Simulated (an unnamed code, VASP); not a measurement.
# ZrO2 in two plane-wave programs, part 2 of 2

Wanted: the spread between two codes on one cell, functional and k mesh. The cell is a member of a volume series, scaled by 1.02 from a relaxed one, so a pressure remains.

VASP 6.6.1 and the unnamed code.

So far: The starting structure; VASP: zone-centre phonons, LDA, volume scaled by 1.02.

## (2) VASP: zone-centre phonons, LDA, volume scaled by 1.02 (continued)

Level of this step: LDA; plane waves and PAW (Zr_sv, O) (VASP).

Numbers of over 12 decimals in the logs are rounded to 6 here.

From OUTCAR (step 2):

```text
ion  position               nearest neighbor table
   1  0.000  0.000  0.000-   2 2.19   3 2.19   3 2.19   3 2.19   3 2.19   2 2.19   2 2.19   2 2.19

  LATTYP: Found a face centered cubic cell.
 ALAT       =     5.0642471402

 Subroutine GETGRP returns: Found 48 space group operations
 (whereof 48 operations were pure point group operations)

The static configuration has the point symmetry O_h .

 Found    104 irreducible k-points:

   k-points           NKPTS =    104   k-points in BZ     NKDIM =    104   number of bands    NBANDS=     18

   dimension x,y,z NGX =    28 NGY =   28 NGZ =   28
   dimension x,y,z NGXF=    56 NGYF=   56 NGZF=   56

   ENCUT  =  560.0 eV  41.16 Ry    6.42 a.u.   6.91  6.91  6.91*2*pi/ulx,y,z

   NELECT =      24.0000    total number of electrons

 k-points in reciprocal lattice and weights: Automatic mesh
   0.00000000  0.00000000  0.00000000       0.000
   0.07142857  0.00000000  0.00000000       0.003
   0.14285714  0.00000000  0.00000000       0.003
   0.21428571  0.00000000  0.00000000       0.003
   0.28571429  0.00000000  0.00000000       0.003
   0.35714286  0.00000000  0.00000000       0.003
   0.42857143  0.00000000  0.00000000       0.003
   0.50000000  0.00000000  0.00000000       0.001
   0.07142857  0.07142857  0.00000000       0.002
[...]
-0.28571429  0.42857143  0.21428571       0.009
  -0.28571429  0.50000000  0.21428571       0.004

 average (electrostatic) potential at core
       1 -75.4390       2 -67.5133       3 -67.5133

  Total       -1.0418904     -1.0418904     -1.0418904     -0.0000000      0.0000000     -0.0000000
  in kB      -51.4100409    -51.4100409    -51.4100409     -0.0000000      0.0000000     -0.0000000
  external PRESSURE =     -51.4100409 kB  Pullay stress =       0.0000000 kB

  energy-cutoff  :      560.00
  volume of cell :       32.47
      direct lattice vectors                 reciprocal lattice vectors
     0.000000000  2.532123570  2.532123570    -0.197462717  0.197462717  0.197462717
     2.532123570  0.000000000  2.532123570     0.197462717 -0.197462717  0.197462717
     2.532123570  2.532123570  0.000000000     0.197462717  0.197462717 -0.197462717

 POSITION                                       TOTAL-FORCE (eV/Angst)
 -----------------------------------------------------------------------------------
      0.00000      0.00000      0.00000         0.000000      0.000000     -0.000000
      1.26606      1.26606      1.26606         0.000000     -0.000000      0.000000
      3.79819      3.79819      3.79819        -0.000000      0.000000     -0.000000
 -----------------------------------------------------------------------------------
    total drift:                                0.000000      0.000000      0.000000

 MACROSCOPIC STATIC DIELECTRIC TENSOR (including local field effects in DFT)
 ------------------------------------------------------
           5.838820     0.000000    -0.000000
          -0.000000     5.838820    -0.000000
          -0.000000     0.000000     5.838820
 ------------------------------------------------------

 PIEZOELECTRIC TENSOR (including local field effects)  for field in x, y, z        (C/m^2)
          XX          YY          ZZ          XY          YZ          ZX
  --------------------------------------------------------------------------------
  x     0.00000     0.00000     0.00000     0.00000     0.00000     0.00000
  y     0.00000     0.00000     0.00000     0.00000     0.00000     0.00000
  z     0.00000     0.00000     0.00000     0.00000     0.00000     0.00000

 BORN EFFECTIVE CHARGES (including local field effects) (in |e|, cummulative output)
 ---------------------------------------------------------------------------------
 ion    1
    1     5.73643     0.00000     0.00000
    2    -0.00000     5.73643     0.00000
    3     0.00000     0.00000     5.73643
 ion    2
    1    -2.86821     0.00000     0.00000
    2     0.00000    -2.86821     0.00000
    3     0.00000     0.00000    -2.86821
 ion    3
    1    -2.86821     0.00000     0.00000
    2     0.00000    -2.86821     0.00000
    3     0.00000     0.00000    -2.86821

 Eigenvectors and eigenvalues of the dynamical matrix
 ----------------------------------------------------

   1 f  =   16.887617 THz   106.108026 2PiTHz  563.310265 cm-1    69.841540 meV
             X         Y         Z           dx          dy          dz
      0.000000  0.000000  0.000000     0.000000    0.000000   -0.000000
      1.266062  1.266062  1.266062    -0.037270    0.706124   -0.000000
      3.798185  3.798185  3.798185     0.037270   -0.706124    0.000000

   2 f  =   16.887617 THz   106.108026 2PiTHz  563.310265 cm-1    69.841540 meV
             X         Y         Z           dx          dy          dz
      0.000000  0.000000  0.000000     0.000000   -0.000000    0.000000
      1.266062  1.266062  1.266062     0.000000   -0.000000   -0.707107
      3.798185  3.798185  3.798185    -0.000000    0.000000    0.707107

   3 f  =   16.887617 THz   106.108026 2PiTHz  563.310265 cm-1    69.841540 meV
             X         Y         Z           dx          dy          dz
      0.000000  0.000000  0.000000     0.000000   -0.000000   -0.000000
      1.266062  1.266062  1.266062    -0.706124   -0.037270    0.000000
      3.798185  3.798185  3.798185     0.706124    0.037270    0.000000

   4 f  =    7.292424 THz    45.819650 2PiTHz  243.249074 cm-1    30.159028 meV
             X         Y         Z           dx          dy          dz
      0.000000  0.000000  0.000000     0.106142   -0.470910    0.165392
      1.266062  1.266062  1.266062    -0.126496    0.561212   -0.197107
      3.798185  3.798185  3.798185    -0.126496    0.561212   -0.197107

   5 f  =    7.292424 THz    45.819650 2PiTHz  243.249074 cm-1    30.159028 meV
             X         Y         Z           dx          dy          dz
      0.000000  0.000000  0.000000     0.013874   -0.166241   -0.482233
      1.266062  1.266062  1.266062    -0.016534    0.198120    0.574706
      3.798185  3.798185  3.798185    -0.016534    0.198120    0.574706

   6 f  =    7.292424 THz    45.819650 2PiTHz  243.249074 cm-1    30.159028 meV
             X         Y         Z           dx          dy          dz
      0.000000  0.000000  0.000000    -0.498917   -0.104807    0.021777
      1.266062  1.266062  1.266062     0.594589    0.124905   -0.025952
      3.798185  3.798185  3.798185     0.594589    0.124905   -0.025952

   7 f/i=    0.005716 THz     0.035915 2PiTHz    0.190667 cm-1     0.023640 meV
             X         Y         Z           dx          dy          dz
      0.000000  0.000000  0.000000    -0.262262   -0.166926    0.801859
      1.266062  1.266062  1.266062    -0.110031   -0.070033    0.336418
      3.798185  3.798185  3.798185    -0.110031   -0.070033    0.336418

   8 f/i=    0.005716 THz     0.035915 2PiTHz    0.190667 cm-1     0.023640 meV
             X         Y         Z           dx          dy          dz
      0.000000  0.000000  0.000000     0.422208   -0.749029   -0.017838
      1.266062  1.266062  1.266062     0.177136   -0.314254   -0.007484
      3.798185  3.798185  3.798185     0.177136   -0.314254   -0.007484

   9 f/i=    0.005716 THz     0.035915 2PiTHz    0.190667 cm-1     0.023640 meV
             X         Y         Z           dx          dy          dz
      0.000000  0.000000  0.000000     0.701842    0.388218    0.310366
      1.266062  1.266062  1.266062     0.294456    0.162876    0.130214
      3.798185  3.798185  3.798185     0.294456    0.162876    0.130214

 MACROSCOPIC STATIC DIELECTRIC TENSOR IONIC CONTRIBUTION
 ------------------------------------------------------
          35.524342     0.000000     0.000000
           0.000000    35.524342     0.000000
           0.000000     0.000000    35.524342
 ------------------------------------------------------

 ELASTIC MODULI CONTR FROM IONIC RELAXATION (kBar)
 Direction    XX          YY          ZZ          XY          YZ          ZX
 --------------------------------------------------------------------------------
 XX          -0.0000     -0.0000      0.0000      0.0000     -0.0000      0.0000
 YY          -0.0000     -0.0000     -0.0000      0.0000      0.0000      0.0000
 ZZ           0.0000     -0.0000     -0.0000     -0.0000      0.0000      0.0000
 XY           0.0000      0.0000     -0.0000   -254.6646     -0.0000     -0.0000
 YZ          -0.0000      0.0000      0.0000     -0.0000   -254.6646      0.0000
 ZX           0.0000      0.0000      0.0000     -0.0000      0.0000   -254.6646
 --------------------------------------------------------------------------------

 PIEZOELECTRIC TENSOR IONIC CONTR  for field in x, y, z        (C/m^2)
          XX          YY          ZZ          XY          YZ          ZX
  --------------------------------------------------------------------------------
  x    -0.00000    -0.00000    -0.00000    -0.00000    -0.00000     0.00000
  y    -0.00000     0.00000     0.00000     0.00000    -0.00000    -0.00000
  z     0.00000     0.00000    -0.00000    -0.00000     0.00000    -0.00000
```

## (3) the unnamed code: zone-centre phonons, LDA, volume scaled by 1.02

The unnamed code runs on its default PAW (the set named soft_2) files.

The same cell, functional (in two slightly different forms) and mesh now go to the unnamed code, which takes its cutoff from its data sets.

Input file input.yaml:

```yaml
crystal:
  lattice:
    - [0.0, 2.5321235701, 2.5321235701]
    - [2.5321235701, 0.0, 2.5321235701]
    - [2.5321235701, 2.5321235701, 0.0]
  atoms:
    - { symbol: Zr, position: [0.0, 0.0, 0.0] }
    - { symbol: O, position: [0.25, 0.25, 0.25] }
    - { symbol: O, position: [0.75, 0.75, 0.75] }
hamiltonian:
  xc: lda
  pseudopotentials: { kind: paw }
kpoints:
  mp_grid: { grid: [14, 14, 14] }
scf:
  occupations: { method: fixed }
phonons:
  method: dfpt
  qpoints: [[0, 0, 0]]
  dielectric: true
  rigid_motions: translations
```

Started as:

```
dft run input.yaml --threads 4 --pin off --max-ram 9216MiB --backend cpu --events-out ev --progress --plain --runs-dir out
```

Log:

```text
Engine: dft, x86_64-unknown-linux-gnu
Pseudopotentials: kind: paw
Pseudopotential: Zr, paw, valence charge 12, recommended cutoff 420 eV (normal), Zr.paw
Pseudopotential: O, paw, valence charge 6, recommended cutoff 420 eV (normal), O.paw
Functional definition: SPW92
  exchange = slater_x
  correlation = pw_c
Crystal: 3 atoms, lattice volume = 32.470 Å³
Basis set: ecut = 420 eV, 609 PW (Γ), exchange–correlation on 48×48×48 points (8 copies of the dense FFT grid, shifted against one another)
Bands: 16, of which v1, the nominal top of the filled ones, is band 12 counted from 1 (11 counted from 0)
Symmetry: 48 space group operations
k-points: 428 of 2744 (irreducible under 4 space group operations, time reversal used)
Non-local potential: Zr, projectors of the file, l = 0: 3, l = 1: 2, l = 2: 2, l = 3: 2
Non-local potential: O, projectors of the file, l = 0: 2, l = 1: 2, l = 2: 1
PAW form: soft (Blöchl's): semilocal exchange-correlation on the pseudo side does not see the compensation charge
PAW frozen core: Zr, regenerated for the run's functional, and the local potential with it (the file was generated under x = pbe(κ = 0.804, μ = 0.219515), c = pbe(β = 0.066725))
PAW frozen core: O, regenerated for the run's functional, and the local potential with it (the file was generated under x = pbe(κ = 0.804, μ = 0.219515), c = pbe(β = 0.066725))
PAW one-centre angular grid: Zr, 590 points (default); XC on 64 Gauss nodes
PAW one-centre angular grid: O, 110 points (default); XC on 64 Gauss nodes
Initial density: superposition of atomic densities (neutral atoms: chi_scale 0, normalization atom), corrected by the library's trained network
Initial wavefunctions: pseudopotential atomic-orbital guess
Functional: x = slater, c = lda
SCF iter   1: F=—  HF=-5193.557443 eV  |F-HF|=—  |Δ(HF+E_count)|=         —  Δρ=1.68e-2  dr2=8.10e-2  ethr=1.77e-3  ⟨swp⟩=4.0  Hψ=29996  notcnv=0  defer=856
preconditioner: auto → none  [insulator: Δε(μ)=3.063 eV  Ē_g=17.146 eV  n_scr=14 (ndim 8)  ℏωp=30.6 eV  f_vac=0.023  ε∞_Penn≈4.2]
SCF iter   2: F=—  HF=-5193.548604 eV  |F-HF|=—  |Δ(HF+E_count)|=   8.84e-3  Δρ=1.29e-2  dr2=4.25e-2  ethr=3.38e-4  ⟨swp⟩=2.0  Hψ=14333  notcnv=0  defer=856
SCF iter   3: F=—  HF=-5193.537289 eV  |F-HF|=—  |Δ(HF+E_count)|=   1.13e-2  Δρ=2.43e-3  dr2=8.20e-4  ethr=1.77e-4  ⟨swp⟩=2.0  Hψ=10378  notcnv=0  defer=856
SCF iter   4: F=—  HF=-5193.537057 eV  |F-HF|=—  |Δ(HF+E_count)|=   2.32e-4  Δρ=3.44e-4  dr2=1.56e-5  ethr=3.42e-6  ⟨swp⟩=2.3  Hψ=11487  notcnv=0  defer=856
SCF iter   5: F=—  HF=-5193.537054 eV  |F-HF|=—  |Δ(HF+E_count)|=   2.47e-6  Δρ=2.50e-5  dr2=9.60e-8  ethr=6.48e-8  ⟨swp⟩=2.7  Hψ=10577  notcnv=0  defer=5
SCF iter   6: F=—  HF=-5193.537055 eV  |F-HF|=—  |Δ(HF+E_count)|=   3.59e-7  Δρ=5.59e-6  dr2=4.91e-9  ethr=4.00e-10  ⟨swp⟩=2.0  Hψ=11084  notcnv=0
SCF iter   7: F=-5193.537055 eV  HF=-5193.537055 eV  |F-HF|=4.37e-11  |Δ(HF+E_count)|=  5.55e-10  Δρ=6.72e-7  dr2=7.45e-11  ethr=1.00e-12  ⟨swp⟩=6.3  Hψ=43391  notcnv=0
SCF 1 converged in 7 iterations: F = -5193.537055 eV  dr2 = 7.45e-11
  greatest PAW one-centre occupation: 0.997 electrons in one spin orbital (limit 2), on the Zr atom at site 0 (counted from 0), in its partial waves of l = 0
NSCF: frozen V_eff on 2 k-points
DFPT response loops at Γ: preconditioner auto → none (the input reference at scf.mixing.eps_inf says where Resta's filter doesn't serve); β = 0.50; Broyden in place of MSR1
SCF converged after 7 iterations
Free energy (F): -5193.537055 eV
Harris-Foulkes:  -5193.537055 eV  (|F-HF|=4.37e-11)
Internal energy: -5193.537055 eV  (E = F + TS)
E sigma→0 (E₀):  -5193.537055 eV
Fermi energy:    12.034823 eV
--- Per-component energies (eV) ---
  E_band       = -61.686252
  E_kinetic    = 686.244981
  E_local      = -1131.487325  (includes V_loc(G=0)·N_el)
  E_nonlocal   = 179.191005
  E_hartree    = 370.189699
  E_xc         = -308.207908
  E_vxc        = -380.620971  (∫ρ·V_xc dr)
  E_paw        = -3142.188878  (= ΣΔE_a)
  E_vpaw       = -155.398577  (= ΣTr[D̂ρ^β])
  E_aug_tail   = 0.005149  (compensation charges beyond the density's cutoff)
  E_ewald      = -1847.848021
  E_core_change = 0.564244  (= ΣΔE_core)
  E_smearing   = -0.000000  (= −TS)
  E_closure    = 0.000000  (closes the sum)
  Σ components = -5193.537055   (vs F -5193.537055, Δ=0.00e0)
--- Band table (eV; the first three rows and the last of 428) ---
  k-point 0: bands = [... 8 lower, 6.6665, 11.4884, 11.4884, 11.4884, 15.3231, 15.3231, 18.5225, 21.6121]
  k-point 1: bands = [... 8 lower, 6.8163, 11.3545, 11.3806, 11.3806, 15.4361, 15.4361, 18.7056, 21.3939]
  k-point 2: bands = [... 8 lower, 7.2297, 11.0152, 11.1204, 11.1204, 15.7009, 15.7009, 19.0785, 20.9621]
  k-point 427: bands = [... 8 lower, 9.4475, 9.6438, 10.7200, 11.7150, 16.3885, 16.5925, 18.4649, 18.5982]
--- Phonons (Γ-DFPT): 2 representative perturbations + reference, on 428 of 2744 k-points (Σ response iterations 6) ---
  k mesh reduced under 4 symmetry operations, with k and −k counted as one. Each operation leaves every solved perturbation unchanged. A smaller set is not considered because the run solves the response to a homogeneous field
  ASR residual: 4.457e-4 → 0.000e0 eV/Å²; symmetrization residual: 7.522e-7 eV/Å²
  ASR residual per site (eV/Å²): 8.97e-5 4.46e-4 4.46e-4
  Γ frequencies (cm⁻¹): 0.00 0.00 0.00 239.39 239.39 239.39 561.19 561.19 561.19
  ε∞ (high-frequency dielectric tensor):
        5.829285    -0.000000     0.000000
        0.000000     5.829285     0.000000
       -0.000000    -0.000000     5.829285
  ε⁰ (static dielectric tensor: ions relaxed, cell fixed):
       42.528639     0.000000     0.000000
        0.000000    42.528639    -0.000000
        0.000000    -0.000000    42.528639
  ε⁰ − ε∞ (ionic part):
       36.699355     0.000000     0.000000
        0.000000    36.699355    -0.000000
        0.000000    -0.000000    36.699355
  softest optical mode at Γ: 239.39 cm⁻¹; the repairs (sum rule, projections) moved no ω² at Γ by more than (2.77 cm⁻¹)²
  Born effective charges Z* (e; rows j = field, columns β = displacement):
    site 0:
         5.73371   -0.00000    0.00000
         0.00000    5.73371   -0.00000
        -0.00000    0.00000    5.73371
    site 1:
        -2.86685    0.00000   -0.00000
         0.00000   -2.86685    0.00000
        -0.00000   -0.00000   -2.86685
    site 2:
        -2.86685    0.00000    0.00000
        -0.00000   -2.86685   -0.00000
         0.00000   -0.00000   -2.86685
  Z* charge neutrality: 3.687e-6 e pre-enforcement
  k-mesh period / interband length: 50.1 Å / 1.42 Å = 35.38 at k = (0.0000, 0.0000, 0.0000), direct gap 3.835 eV — 14 or more, which is no proof of convergence
  optical modes at Γ without the LO–TO term, one row a degenerate level:
      ω (cm⁻¹)  modes    IR ((D/Å)²/amu)
        239.39      3            96.0534
        561.19      3             0.0000
  optical modes at Γ + LO–TO along q̂ = [1.0000, 0.0000, 0.0000]:
      ω (cm⁻¹)  modes    IR ((D/Å)²/amu)
        239.39      2            64.0356
        561.19      3             0.0000
        646.60      1            32.0178
  optical modes at Γ + LO–TO along q̂ = [0.0000, 1.0000, 0.0000]:
      ω (cm⁻¹)  modes    IR ((D/Å)²/amu)
        239.39      2            64.0356
        561.19      3             0.0000
        646.60      1            32.0178
  optical modes at Γ + LO–TO along q̂ = [0.0000, 0.0000, 1.0000]:
      ω (cm⁻¹)  modes    IR ((D/Å)²/amu)
        239.39      2            64.0356
        561.19      3             0.0000
        646.60      1            32.0178
--- Phonons (arbitrary-q DFPT): 1 explicit q-point ---
  q = [0, 0, 0] (of the zone-centre solve; hermiticity 1.12e-7, symmetrization 1.55e-8): -0.00 -0.00 -0.00 239.39 239.39 239.39 561.19 561.19 561.19
  sum rule: each row above includes the acoustic sum rule's correction from the zone centre's row sums; it moved no ω² by more than (2.75 cm⁻¹)²
```

The job ended after 24 s (4 threads of Intel Xeon at 2.60GHz (Ice Lake), shared host; peak memory 1.2 GiB; 87 s of CPU time).

In the SCF lines HF is the Harris–Foulkes energy and dr2 the Hartree energy of the density residual, in eV; the loop may stop once dr2 is under the threshold and the program's other checks hold. Hψ counts applications of the Hamiltonian.

## (4) Side by side

Known differences besides the potentials themselves: the two LDA forms differ slightly; the cutoff is 420 eV in the unnamed code and 560 eV in VASP; VASP's log shows a relativistic correction to its local exchange, the unnamed code's none. Total energies have different zeros and are not compared.

Compared:

```tsv
quantity	unnamed code	VASP	difference
ε∞ xx	5.83	5.84	-0.16 %
ε∞ yy	5.83	5.84	-0.16 %
ε∞ zz	5.83	5.84	-0.16 %
Born charge of Zr1 (mean of the diagonal) (e)	5.73	5.74	0.00
Born charge of O2 (mean of the diagonal) (e)	-2.87	-2.87	0.00
optical mode 1 to 3 (cm⁻¹)	239.4	243.2	-1.59 %
optical mode 4 to 6 (cm⁻¹)	561.2	563.3	-0.38 %
```

Modes are paired by rising frequency and degeneracy, not by their patterns, so a pair may still set unlike modes beside each other.

## (5) Results

| Quantity | Value |
| --- | --- |
| r.m.s. difference of the optical zone-centre modes, each program's sorted by frequency (zone-centre phonons, LDA, volume scaled by 1.02) | 3.1 cm⁻¹ |
| difference in optical mode 1 to 3 (zone-centre phonons, LDA, volume scaled by 1.02) | -1.6 % |

The r.m.s. difference of the optical zone-centre modes, each program's sorted by frequency is 3.1 cm⁻¹ (zone-centre phonons, LDA, volume scaled by 1.02). Among the rows given in per cent, the largest difference of the zone-centre phonons, LDA, volume scaled by 1.02 pair is in optical mode 1 to 3, -1.6 %. How closely two codes agree says nothing of how well the functional describes the real material.

[Lines on the potential files, build, host, timing and source positions are cut from VASP's logs without a mark.]

[Logs are printed without paths, hosts, clocks, repeated set-up lines and the standing remarks that a program may print on its own settings, such as how far it seeks lower states.]

[Hosts, paths, dates, database ids (printed as entryN), source tags and the programs' standing remarks are cut or masked in the printed files.]
